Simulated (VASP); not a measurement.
# Hg3Pd (Pm-3m) in VASP: further runs

The runs below take Hg3Pd through single point, with r2SCAN.

All numbers are computed with VASP 6.6.1; they aren't measurements. Logs are shortened: lines on timing, memory, paths and dates and some standing lists are left out, and cuts for length are marked.

### 1 The structure

The structure is cubic, space group Pm-3m (No. 221). Conventional cell: a = 4.365 Å, b = 4.365 Å, c = 4.365 Å, α = 90.00°, β = 90.00°, γ = 90.00°. Around Hg (site symmetry 4/mmm) lie 8 Hg at 3.09 Å and 4 Pd at 3.09 Å. Pd (site symmetry m-3m) is surrounded by 12 Hg at 3.09 Å.

The cell comes from a database or a generator and needn't be the stable form of this composition.

### 2 Single point, r2SCAN

Contents of POSCAR:

```
Hg3Pd
1.0
    4.3650000000      0.0000000000      0.0000000000
    0.0000000000      4.3650000000      0.0000000000
    0.0000000000      0.0000000000      4.3650000000
Hg Pd
3 1
Direct
    0.5000000000      0.0000000000      0.5000000000
    0.0000000000      0.5000000000      0.5000000000
    0.5000000000      0.5000000000      0.0000000000
    0.0000000000      0.0000000000      0.0000000000
```

Contents of INCAR.step1:

```
SYSTEM = Hg3Pd
PREC = Accurate ; ENCUT = 520
ISMEAR = 1 ; SIGMA = 0.1
LREAL = .FALSE. ; LASPH = .TRUE.
NELM = 100 ; NBANDS = 31
GGA = PE ; ALGO = Normal
EDIFF = 1E-4 ; LWAVE = .TRUE.
LCHARG = .FALSE.
```

Contents of INCAR.step2:

```
SYSTEM = Hg3Pd
PREC = Accurate ; ENCUT = 520
EDIFF = 1E-6 ; ISMEAR = 1
SIGMA = 0.1 ; LREAL = .FALSE.
LASPH = .TRUE. ; NELM = 100
ALGO = Normal ; ISIF = 2
LWAVE = .FALSE. ; LCHARG = .FALSE.
METAGGA = R2SCAN ; LMIXTAU = .TRUE.
NBANDS = 31 ; ISTART = 1
```

Contents of KPOINTS:

```
regular mesh
0
G
  2 2 2
  0 0 0
```

Potentials or basis: VASP PAW PBE potentials, release 64 (Hg, Pd).

Command:

```
> cat potpaw_PBE.64/Hg/POTCAR potpaw_PBE.64/Pd/POTCAR > POTCAR
> cp INCAR.step1 INCAR
> mpirun -np 1 vasp_std > vasp.out
> cp INCAR.step2 INCAR
> mpirun -np 1 vasp_std > vasp.out
```

OUTCAR:

```text
SYSTEM = Hg3Pd
   PREC = Accurate
   ENCUT = 520
   EDIFF = 1E-6
   ISMEAR = 1
   LREAL = .FALSE.
   LASPH = .TRUE.
   NELM = 100
   ISIF = 2
   METAGGA = R2SCAN
   ISTART = 1

 ion  position               nearest neighbor table
   1  0.500  0.000  0.500-   2 3.09   3 3.09   4 3.09   3 3.09   4 3.09   2 3.09   3 3.09   3 3.09
                             2 3.09   4 3.09   4 3.09   2 3.09
   2  0.000  0.500  0.500-   1 3.09   3 3.09   4 3.09   3 3.09   4 3.09   1 3.09   4 3.09   4 3.09
                             1 3.09   3 3.09   3 3.09   1 3.09
   3  0.500  0.500  0.000-   1 3.09   2 3.09   4 3.09   1 3.09   2 3.09   1 3.09   4 3.09   1 3.09
                             2 3.09   4 3.09   2 3.09   4 3.09
   4  0.000  0.000  0.000-   1 3.09   2 3.09   3 3.09   1 3.09   2 3.09   2 3.09   3 3.09   2 3.09
                             1 3.09   3 3.09   1 3.09   3 3.09

  LATTYP: Found a simple cubic cell.
 ALAT       =     4.3650000000

  Lattice vectors:

 A1 = (   4.3650000000,   0.0000000000,   0.0000000000)
 A2 = (   0.0000000000,   4.3650000000,   0.0000000000)
 A3 = (   0.0000000000,   0.0000000000,   4.3650000000)

Analysis of symmetry for initial positions (statically):
=====================================================================
 Subroutine PRICEL returns:
 Original cell was already a primitive cell.

 Routine SETGRP: Setting up the symmetry group for a
 simple cubic supercell.

 Subroutine GETGRP returns: Found 48 space group operations
 (whereof 48 operations were pure point group operations)
 out of a pool of 48 trial point group operations.

The static configuration has the point symmetry O_h .

Analysis of symmetry for dynamics (positions and initial velocities):
=====================================================================
 Subroutine PRICEL returns:
 Original cell was already a primitive cell.

 Routine SETGRP: Setting up the symmetry group for a
 simple cubic supercell.

 Subroutine GETGRP returns: Found 48 space group operations
 (whereof 48 operations were pure point group operations)
 out of a pool of 48 trial point group operations.

The dynamic configuration has the point symmetry O_h .

 Subroutine INISYM returns: Found 48 space group operations
 (whereof 48 operations are pure point group operations),
 and found     1 'primitive' translations

[... 76 lines left out ...]
   NELM   =    100;   NELMIN=  2; NELMDL=  0     # of ELM steps
   EDIFF  = 0.1E-05   stopping-criterion for ELM
   LREAL  =      F    real-space projection
   EDIFFG = 0.1E-04   stopping-criterion for IOM
   NSW    =      0    number of steps for IOM
   IBRION =     -1    ionic relax: 0-MD 1-quasi-New 2-CG
   NFREE  =      0    steps in history (QN), initial steepest desc. (CG)
   ISIF   =      2    stress and relaxation
   ISYM   =      2    0-nonsym 1-usesym 2-fastsym
   POTIM  = 0.5000    time-step for ionic-motion
   TEBEG  =    0.0;   TEEND  =   0.0 temperature during run
   PSTRESS=    0.0 pullay stress
   NELECT =      46.0000    total number of electrons
   NUPDOWN=      -1.0000    fix difference up-down
   EMIN   =  10.00;   EMAX   =-10.00  energy-range for DOS
   EFERMI =   0.00;   METHOD = LEGACY
   ISMEAR =     1;   SIGMA  =   0.10  broadening in eV -4-tet -1-fermi 0-gaus
   EFERMI_NEDOS =   21; number of points for ismear=-14 and -15
   IALGO  =     38    algorithm
   IMIX   =      4    mixing-type and parameters
     AMIX     =   0.40;   BMIX     =  1.00
     AMIX_MAG =   1.60;   BMIX_MAG =  1.00
  volume/ion in A,a.u.               =      20.79       140.31
  Fermi-wavevector in a.u.,A,eV,Ry     =   1.343826  2.539464 24.570348  1.805870
  Thomas-Fermi vector in A             =   2.471869
   LORBIT       =      0    0 simple, 1 ext, 2 COOP (PROOUT), +10 PAW based schemes
   METAGGA = R2SCAN    functional components
   LHFCALC =     F    Hartree Fock is set to
   AEXX    =    0.0000 exact exchange contribution
   IVDW    =     0    specifies the selected vdW correction
   LEPSILON=     F    determine dielectric tensor
   LRPA    =     F    only Hartree local field effects (RPA)
 non-spin polarized calculation
 Methfessel and Paxton  Order N= 1 SIGMA  =   0.10
  energy-cutoff  :      520.00
  volume of cell :       83.17
 maximum number of plane-waves:      2272
   NGX = 17   NGY = 17   NGZ = 17

 number of electron      45.9999996 magnetization

 Free energy of the ion-electron system (eV)
  ---------------------------------------------------
  ext. energy  EPLUGINS =         0.00000000
  ---------------------------------------------------
  free energy    TOTEN  =      -171.15915674 eV

  energy without entropy =     -171.14897194  energy(sigma->0) =     -171.15576180

 E-fermi :   4.3520     XC(G=0): -12.2342

 val. band max:        3.6253198906   @ k =   0.5000   0.5000   0.0000
 cond. band min:       4.3847979512   @ k =   0.5000   0.5000   0.5000
 fundamental gap:      0.7594780606
 Fermi energy:         4.3519713854

 k-point     1 :       0.0000    0.0000    0.0000
  band No.  band energies     occupation
      1      -5.6002      2.00000
      2      -4.5630      2.00000
      3      -4.5285      2.00000
      4      -4.5285      2.00000
      5      -4.5285      2.00000
      6      -4.1887      2.00000
[... 125 lines left out ...]
     30      18.3297      0.00000
     31      18.4894      0.00000

------------------------ aborting loop because EDIFF is reached ----------------------------------------

  FORCE on cell =-STRESS in cart. coord.  units (eV):
  Direction    XX          YY          ZZ          XY          YZ          ZX
  --------------------------------------------------------------------------------------
  -------------------------------------------------------------------------------------
  Total       -3.0137077     -3.0137077     -3.0137077      0.0000000      0.0000000      0.0000000
  in kB      -58.0575850    -58.0575850    -58.0575850      0.0000000      0.0000000      0.0000000
  external PRESSURE =     -58.0575850 kB  Pullay stress =       0.0000000 kB

 VOLUME and BASIS-vectors are now :
 -----------------------------------------------------------------------------
  energy-cutoff  :      520.00
  volume of cell :       83.17
      direct lattice vectors                 reciprocal lattice vectors
     4.365000000  0.000000000  0.000000000     0.229095074  0.000000000  0.000000000
     0.000000000  4.365000000  0.000000000     0.000000000  0.229095074  0.000000000
     0.000000000  0.000000000  4.365000000     0.000000000  0.000000000  0.229095074

 POSITION                                       TOTAL-FORCE (eV/Angst)
 -----------------------------------------------------------------------------------
      2.18250      0.00000      2.18250         0.000000      0.000000      0.000000
      0.00000      2.18250      2.18250         0.000000      0.000000      0.000000
      2.18250      2.18250      0.00000         0.000000      0.000000      0.000000
      0.00000      0.00000      0.00000         0.000000      0.000000      0.000000
 -----------------------------------------------------------------------------------
    total drift:                                0.000000     -0.000000     -0.000000

  FREE ENERGIE OF THE ION-ELECTRON SYSTEM (eV)
  ---------------------------------------------------
  free  energy   TOTEN  =      -171.1591567365 eV

  energy  without entropy=     -171.1489719356  energy(sigma->0) =     -171.15576180
```

OUTCAR.step1:

```text
SYSTEM = Hg3Pd
   PREC = Accurate
   ENCUT = 520
   ISMEAR = 1
   LREAL = .FALSE.
   LASPH = .TRUE.
[... 346 lines left out ...]
      0.00000      2.18250      2.18250         0.000000      0.000000      0.000000
      2.18250      2.18250      0.00000         0.000000      0.000000      0.000000
      0.00000      0.00000      0.00000         0.000000      0.000000      0.000000
 -----------------------------------------------------------------------------------
    total drift:                                0.000000     -0.000000     -0.000000

  FREE ENERGIE OF THE ION-ELECTRON SYSTEM (eV)
  ---------------------------------------------------
  free  energy   TOTEN  =        -5.8337303130 eV

  energy  without entropy=       -5.8244500668  energy(sigma->0) =       -5.83063690
```

Run time: 24 s. Hardware: 1 thread of AMD EPYC 9R45 (Zen 5), shared host; peak memory 0.16 GiB.

What came out:

```yaml
Free_energy: -171.1592 eV
Pressure: -5.8 GPa
Band_gap_on_the_k_mesh: none (metal or under the smearing width)
```

Caveat: the k mesh is coarse (spacing up to 0.72 Å⁻¹), so the values aren't converged; the PAW data sets were made with another functional, which shifts forces and pressure a little. Spin-orbit coupling is left out, which matters for the levels of Hg.

### 3 Single point, r2SCAN

POSCAR is that of step 2.

Contents of INCAR.step1:

```
SYSTEM = Hg3Pd
  PREC = Accurate
  ENCUT = 520
  ISMEAR = 1
  SIGMA = 0.0771
  LREAL = .FALSE.
  LASPH = .TRUE.
  NELM = 60
  NBANDS = 31
  GGA = PE
  ALGO = Normal
  EDIFF = 1E-4
  LWAVE = .TRUE.
  LCHARG = .FALSE.
```

Contents of INCAR.step2:

```
SYSTEM = Hg3Pd
  PREC = Accurate
  ENCUT = 520
  EDIFF = 1E-6
  ISMEAR = 1
  SIGMA = 0.0771
  LREAL = .FALSE.
  LASPH = .TRUE.
  NELM = 60
  ALGO = Normal
  ISIF = 2
  LWAVE = .FALSE.
  LCHARG = .FALSE.
  METAGGA = R2SCAN
  LMIXTAU = .TRUE.
  NBANDS = 31
  ISTART = 1
```

Contents of KPOINTS:

```
Automatic mesh
0
G
  3 3 3
  0 0 0
```

Potentials or basis: VASP PAW PBE potentials, release 64 (Hg, Pd).

Command:

```
> cat potpaw_PBE.64/Hg/POTCAR potpaw_PBE.64/Pd/POTCAR > POTCAR
> cp INCAR.step1 INCAR
> mpirun -np 1 vasp_std > vasp.out
> cp INCAR.step2 INCAR
> mpirun -np 1 vasp_std > vasp.out
```

Run time: 24 s. Hardware: 1 thread of AMD EPYC 9R45 (Zen 5), shared host; peak memory 0.16 GiB.

Results (log left out):

* Free energy: -171.0936 eV
* Pressure: -3.4 GPa
* Band gap on the k mesh: none (metal or under the smearing width)

Levels at points of the mesh, in eV from the Fermi level:
| k point | band 18 | band 19 | band 20 | band 21 | band 22 | band 23 | band 24 | band 25 | band 26 | band 27 |
| --- | --- | --- | --- | --- | --- | --- | --- | --- | --- | --- |
| (0.00, 0.00, 0.00) | -1.84 | -1.13 | -1.13 | -1.13 | 0.53 | 0.53 | 0.53 | 2.14 | 2.14 | 5.32 |

Caveat: the k mesh is coarse (spacing up to 0.48 Å⁻¹), so the values aren't converged; the PAW data sets were made with another functional, which shifts forces and pressure a little. The run has no spin-orbit coupling, so splittings on Hg are missing.
